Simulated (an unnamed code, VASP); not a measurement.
# Cross-check of Fe (Iron-alpha) between VASP and the unnamed code, part 2 of 2

Wanted: the spread between two codes on one cell, functional and k mesh.  The cell comes out of the VASP series on this material, whose earlier steps may have relaxed, scaled or displaced it; both programs get it as it stands.

VASP 6.6.1 and the unnamed code.

So far: Starting point; VASP: relaxation of cell and atoms, PBE with D3(BJ).

## (3) the unnamed code: relaxation of cell and atoms, PBE with D3(BJ)

Level of this step: the unnamed code beside VASP: Kohn-Sham DFT, plane waves, PBE with D3(BJ) (unnamed code).

The unnamed code runs on its default PAW (the set named soft_2) files.

The same cell, functional, mesh and smearing now go to the unnamed code, which takes its cutoff from its data sets.

input.yaml reads:

```yaml
crystal:
  lattice:
    - [-1.3993069448, 1.3993069448, 1.3993069448]
    - [1.3993069448, -1.3993069448, 1.3993069448]
    - [1.3993069448, 1.3993069448, -1.3993069448]
  atoms:
    - { symbol: Fe, position: [0.0, 0.0, 0.0], spin: 2.25 }
hamiltonian:
  xc: pbe
  pseudopotentials: { kind: paw }
  dispersion: d3bj
magnetization:
  spin_polarized: true
kpoints:
  mp_grid: { grid: [10, 10, 10] }
scf:
  occupations: { method: methfessel_paxton, width: 0.2 }
relax:
  f_tol: 0.01
  max_steps: 60
  cell: { stress_tol: 0.05 }
output:
  forces: true
  stress: true
```

Started as:

```bash
> dft run input.yaml --threads 4 --pin off --max-ram 9216MiB --backend cpu --events-out ev --progress --plain --runs-dir out
```

Numbers of over 12 decimals in the logs are rounded to 6 here.

Log:

```text
Engine: dft, aarch64-unknown-linux-gnu
Pseudopotentials: kind: paw
Pseudopotential: Fe, paw, valence charge 16, recommended cutoff 420 eV (normal), Fe.paw
Functional definition: PBE
  parameter kappa = 0.804
  parameter beta = 0.066725
  exchange = pbe_x(kappa = kappa, mu = beta*pi^2/3)
  correlation = pbe_c(beta = beta)
Crystal: 1 atoms, lattice volume = 10.960 Å³
Basis set: ecut = 420 eV, 201 PW (Γ), exchange–correlation on 36×36×36 points (8 copies of the dense FFT grid, shifted against one another)
Bands: 14, of which v1, the nominal top of the filled ones, is band 8 counted from 1 (7 counted from 0)
Symmetry: 48 space group operations
Space group: Im-3m (ITA 229), of the structure as read, at distance tolerance 2.2e-5 Å
Magnetic group: BNS 229.140 (UNI 1642), of the structure as read, at distance tolerance 2.2e-5 Å
k-points: 47 of 1000
Non-local potential: Fe, projectors of the file, l = 0: 3, l = 1: 2, l = 2: 3, l = 3: 1
PAW form: soft (Blöchl's): semilocal exchange-correlation on the pseudo side does not see the compensation charge
PAW one-centre angular grid: Fe, 590 points (default); XC on 64 Gauss nodes
Initial density: superposition of atomic densities (chi_scale 0.1, normalization cell)
Starting moments: Σ|m| = 2.25 μB on 1 of 1 site
Initial wavefunctions: pseudopotential atomic-orbital guess
Functional: x = pbe(κ = 0.804, μ = 0.219515), c = pbe(β = 0.066725)
SCF iter   1: F=—  HF=-4480.936491 eV  |F-HF|=—  |Δ(HF+E_count)|=         —  Δρ=9.88e-2 (↑6.55e-2 ↓9.88e-2)  dr2=1.80e0  dr2_m=8.32e-2  M=2.078 μB ∫|m|=2.105 μB  β_m=0.30  ethr=3.10e-3  ⟨swp⟩=4.8  Hψ=6246  notcnv=0
Mixer restart at iter 1: flushing history
preconditioner: auto → none  [metal: Δε(μ)=0.034 eV  Ē_g=14.814 eV  σ=0.200 eV  W_gap=0.10  n_scr=0 (ndim 8)  ℏωp=31.7 eV  f_vac=0.000  D(μ)=0.82/eV (n_scr^D=12)]
SCF iter   2: F=—  HF=-4480.196525 eV  |F-HF|=—  |Δ(HF+E_count)|=   7.40e-1  Δρ=4.07e-2 (↑4.07e-2 ↓2.53e-2)  dr2=3.21e-2  dr2_m=9.67e-2  M=2.120 μB ∫|m|=2.174 μB  β_m=0.29  ethr=3.10e-3  ⟨swp⟩=3.2  Hψ=3303  notcnv=0  defer=103
SCF iter   3: F=—  HF=-4480.441563 eV  |F-HF|=—  |Δ(HF+E_count)|=         —  Δρ=2.66e-2 (↑2.66e-2 ↓2.34e-2)  dr2=4.90e-3  dr2_m=5.91e-2  M=2.123 μB ∫|m|=2.188 μB  β_m=0.29  ethr=2.01e-4  ⟨swp⟩=2.6  Hψ=2614  notcnv=0  defer=101
Mixer restart at iter 3: flushing history
SCF iter   4: F=—  HF=-4480.606420 eV  |F-HF|=—  |Δ(HF+E_count)|=   1.65e-1  Δρ=2.04e-2 (↑2.04e-2 ↓1.72e-2)  dr2=3.99e-3  dr2_m=3.35e-2  M=2.123 μB ∫|m|=2.196 μB  β_m=0.65  ethr=3.06e-5  ⟨swp⟩=2.0  Hψ=2302  notcnv=0  defer=102
SCF iter   5: F=—  HF=-4480.858542 eV  |F-HF|=—  |Δ(HF+E_count)|=   2.52e-1  Δρ=4.38e-3 (↑4.38e-3 ↓1.63e-3)  dr2=1.63e-3  dr2_m=6.49e-4  M=2.115 μB ∫|m|=2.223 μB  β_m=0.82  ethr=2.49e-5  ⟨swp⟩=2.1  Hψ=2552  notcnv=0  defer=104
SCF iter   6: F=—  HF=-4480.863460 eV  |F-HF|=—  |Δ(HF+E_count)|=   4.92e-3  Δρ=3.47e-3 (↑3.47e-3 ↓1.84e-3)  dr2=1.97e-3  dr2_m=7.06e-5  M=2.111 μB ∫|m|=2.227 μB  β_m=0.56  ethr=1.02e-5  ⟨swp⟩=2.5  Hψ=2396  notcnv=0  defer=101
SCF iter   7: F=—  HF=-4480.863169 eV  |F-HF|=—  |Δ(HF+E_count)|=   2.92e-4  Δρ=3.09e-4 (↑1.95e-4 ↓3.09e-4)  dr2=8.76e-7  dr2_m=6.16e-6  M=2.114 μB ∫|m|=2.229 μB  β_m=0.62  ethr=1.02e-5  ⟨swp⟩=2.4  Hψ=1831  notcnv=0  defer=103
SCF iter   8: F=—  HF=-4480.863170 eV  |F-HF|=—  |Δ(HF+E_count)|=   8.28e-7  Δρ=1.86e-4 (↑6.03e-5 ↓1.86e-4)  dr2=2.89e-6  dr2_m=9.32e-7  M=2.114 μB ∫|m|=2.229 μB  β_m=0.81  ethr=5.47e-9  ⟨swp⟩=2.1  Hψ=2112  notcnv=0  defer=103
SCF iter   9: F=—  HF=-4480.855627 eV  |F-HF|=—  |Δ(HF+E_count)|=         —  Δρ=1.86e-3 (↑1.86e-3 ↓1.59e-3)  dr2=5.52e-6  dr2_m=3.00e-4  M=2.127 μB ∫|m|=2.243 μB  β_m=0.81  ethr=5.47e-9  ⟨swp⟩=2.6  Hψ=2045  notcnv=0  defer=103
Mixer restart at iter 9: flushing history
iteration 9: the input's own smearing fills from here on; a Gaussian of 0.2 eV has filled iterations ahead of it
SCF iter  10: F=—  HF=-4480.855700 eV  |F-HF|=—  |Δ(HF+E_count)|=   7.27e-5  S|Δr|=    0.00e0  Δρ=8.73e-4 (↑4.10e-4 ↓8.73e-4)  dr2=1.70e-5  dr2_m=4.04e-5  M=2.129 μB ∫|m|=2.245 μB  β_m=0.91  ethr=5.47e-9  ⟨swp⟩=2.5  Hψ=2095  notcnv=0  defer=103
SCF iter  11: F=—  HF=-4480.855785 eV  |F-HF|=—  |Δ(HF+E_count)|=   8.49e-5  S|Δr|=    0.00e0  Δρ=1.34e-3 (↑1.34e-3 ↓7.20e-4)  dr2=2.83e-4  dr2_m=9.99e-6  M=2.130 μB ∫|m|=2.247 μB  β_m=0.60  ethr=5.47e-9  ⟨swp⟩=3.1  Hψ=2732  notcnv=0  defer=103  recentre
SCF iter  12: F=—  HF=-4480.855709 eV  |F-HF|=—  |Δ(HF+E_count)|=   7.60e-5  S|Δr|=    0.00e0  Δρ=6.37e-5 (↑3.76e-5 ↓6.37e-5)  dr2=5.79e-8  dr2_m=2.51e-7  M=2.129 μB ∫|m|=2.247 μB  β_m=0.80  ethr=6.25e-10  ⟨swp⟩=2.9  Hψ=5409  notcnv=0
SCF iter  13: F=-4480.855709 eV  HF=-4480.855709 eV  |F-HF|=3.92e-9  |Δ(HF+E_count)|=   2.98e-7  S|Δr|=    0.00e0  Δρ=1.45e-5 (↑1.45e-5 ↓1.09e-5)  dr2=8.98e-10  dr2_m=1.61e-8  M=2.130 μB ∫|m|=2.247 μB  ethr=3.62e-10  ⟨swp⟩=4.0  Hψ=3456  notcnv=0
SCF 1 converged in 13 iterations: F = -4480.855709 eV  dr2 = 8.98e-10
  greatest PAW one-centre occupation: 1.001 electrons in one spin orbital (limit 2), on the Fe atom at site 0 (counted from 0), in its partial waves of l = 1
relax step   1: F+E_penalty+E_count = -4480.85570935 eV  Δ(F+E_penalty+E_count) = +0.000e0 eV  max|allowed force component| = 0.000e0 eV/Å  Δτ_max = 0.0000 Å  P = +2.037 GPa  Ω = 10.960 Å³  (13 SCF iters, dr2 threshold 1.00e-7 eV, accepted)
[...]
relax step   2: F+E_penalty+E_count = -4480.85617555 eV  Δ(F+E_penalty+E_count) = -4.662e-4 eV  max|allowed force component| = 0.000e0 eV/Å  Δτ_max = 0.0000 Å  P = +0.762 GPa  Ω = 11.017 Å³  energy of the carried Pulay correction = -3.685e-5 eV  (5 SCF iters, dr2 threshold 1.00e-7 eV, accepted)
[...]
relax step   3: F+E_penalty+E_count = -4480.85623656 eV  Δ(F+E_penalty+E_count) = -6.101e-5 eV  max|allowed force component| = 0.000e0 eV/Å  Δτ_max = 0.0000 Å  P = +0.005 GPa  Ω = 11.052 Å³  energy of the carried Pulay correction = -5.897e-5 eV  (4 SCF iters, dr2 threshold 1.00e-7 eV, accepted)
[...]
relax step   4: F+E_penalty+E_count = -4480.85628547 eV  Δ(F+E_penalty+E_count) = -4.891e-5 eV  max|allowed force component| = 0.000e0 eV/Å  Δτ_max = 0.0000 Å  P = +0.010 GPa  Ω = 11.052 Å³  stress off target by 9.71e-3 GPa  SCF on the basis re-selected at this cell (its energy is not comparable with the rows above)  (5 SCF iters)
basis re-selected at this cell: Δ(F+E_penalty+E_count) = -4.891e-5 eV, ΔP = +0.004 GPa vs the last step (what re-selecting the basis moved, of the pressure what is left beyond the Pulay correction that the steps carried, after the strain that the cell walked since its last selection, with what the two solves' SCF thresholds leave and, on support functions, any second-order correction that the steps lacked; it is no measure of the basis error at this ecutwfc). This SCF's stress stands 9.71e-3 GPa from its target on what of the cell is left free (relax.cell.stress_tol is 5.00e-2 GPa) and its largest allowed force component is 0.00e0 eV/Å (relax.f_tol is 1.00e-2 eV/Å): [rest of the remark cut]
SCF converged after 5 iterations
Stability not checked: this state was not tested for a lower state beside it, because cold or Methfessel-Paxton smearing, or corrected tetrahedra, fill the levels in a way that the test cannot read (fill_not_monotonic; see scf.lower_state_search)
Magnetization: 2.1314 μB (9.0657 up, 6.9343 down)
Absolute magnetization: 2.2527 μB (∫|ρ↑−ρ↓|, with the PAW one-centre terms)
Spin contamination: 0.0352 ħ² per cell (⟨S²⟩ above its minimum at these occupations)
Per-site moments (μB) at R_I (Å): [(2.181034, 1.002567)]
Free energy (F): -4480.856285 eV
Harris-Foulkes:  -4480.856285 eV  (|F-HF|=1.82e-12)
Internal energy: -4480.855349 eV  (E = F + TS)
E sigma→0 (E₀):  -4480.856051 eV
Entropy (-TS):   -0.000936 eV (-0.936 meV/atom)
Fermi energy:    19.250032 eV
--- Per-component energies (eV) ---
  E_band       = -202.319668
  E_kinetic    = 351.416089
  E_local      = -2030.008231  (includes V_loc(G=0)·N_el)
  E_nonlocal   = 218.000732
  E_hartree    = 854.521231
  E_xc         = -118.259273
  E_vxc        = -152.308841  (∫ρ·V_xc dr)
  E_paw        = -1366.075768  (= ΣΔE_a)
  E_vpaw       = -298.462738  (= ΣTr[D̂ρ^β])
  E_aug_tail   = 0.000922  (compensation charges beyond the density's cutoff)
  E_ewald      = -2390.083118
  E_disp       = -0.367933  (pairwise vdW)
  E_smearing   = -0.000936  (= −TS)
  E_closure    = -0.000000  (closes the sum)
  Σ components = -4480.856285   (vs F -4480.856285, Δ=0.00e0)
--- Forces (eV/Å), atoms counted from 1 ---
  atom   1  Fe    -0.00000000     0.00000000     0.00000000
  max |Σ_I F_I| component: 1.77e-31 eV/Å
--- Stress (GPa, compression-positive) ---
        0.009705       0.000000       0.000000
       -0.000000       0.009705      -0.000000
       -0.000000      -0.000000       0.009705
  P = ⅓ Tr σ = 0.0097 GPa (0.097 kbar)
--- Relaxed structure (3 steps of the walk, 3 accepted, 1 SCFs on fresh bases) ---
  F+E_penalty+E_count = -4480.85628547 eV   max|allowed force component| = 0.000e0 eV/Å   (the final SCF, on the basis selected at the relaxed cell)
  cell:  # Å, volume = 11.0521 Å³
    - [-1.403229, 1.403229, 1.403229]
    - [1.403229, -1.403229, 1.403229]
    - [1.403229, 1.403229, -1.403229]
  atoms:
    - { symbol: Fe, position: [0.0, 0.0, 0.0] }
```

Run time: 2.7 s. Hardware: 4 threads of Arm Neoverse N1, shared host; peak memory 0.27 GiB; 8.1 s of CPU time.

## (4) Differences

Known differences besides the PAW data sets themselves: both relaxations stop at a tolerance, which leaves soft axes loose, and VASP keeps its plane-wave basis; the data sets hold 16 valence electrons in the unnamed code (default PAW (the set named soft_2) files) and 8 in VASP; the cutoff is 420 eV in the unnamed code and 400 eV in VASP; the unnamed code adds a Pulay correction to the stress that steers its cell, VASP none; site moments are counted in spheres of each program's own size. Total energies have different zeros and are not compared.

Compared:

```csv
quantity,unnamed code,VASP,difference
volume (Å³),11.05,11.00,+0.48 %
"edge a after relaxation, in the typed setting (Å)",2.430,2.427,+0.16 %
total moment (μB),2.13,2.13,0.00
moment on Fe1 (μB),2.18,2.12,+0.06
```

The walks stopped with 0.01 GPa left in the unnamed code and -0.01 GPa in VASP; each walk ends within a tolerance, so the volume difference is uncertain by about these residues over the bulk modulus, most in soft cells.

## (5) Results

```
difference in volume (relaxation of cell and atoms, PBE with D3(BJ)) : 0.48 %
```

In words: The difference in volume is 0.48 % (relaxation of cell and atoms, PBE with D3(BJ)), within the 1.2 % picked in this series as the mark of a large difference, as far as the stopping tolerances let one tell. Differences of this kind measure data sets and numerical settings, not the functional's error against experiment.

[Lines on the potential files, build, host, timing and source positions are cut from VASP's logs without a mark.]

[Logs are printed without paths, hosts, clocks, repeated set-up lines and the standing remarks that a program may print on its own settings, such as how far it seeks lower states.]

[Hosts, paths, dates, database ids (printed as entryN), source tags and the programs' standing remarks are cut or masked in the printed files.]
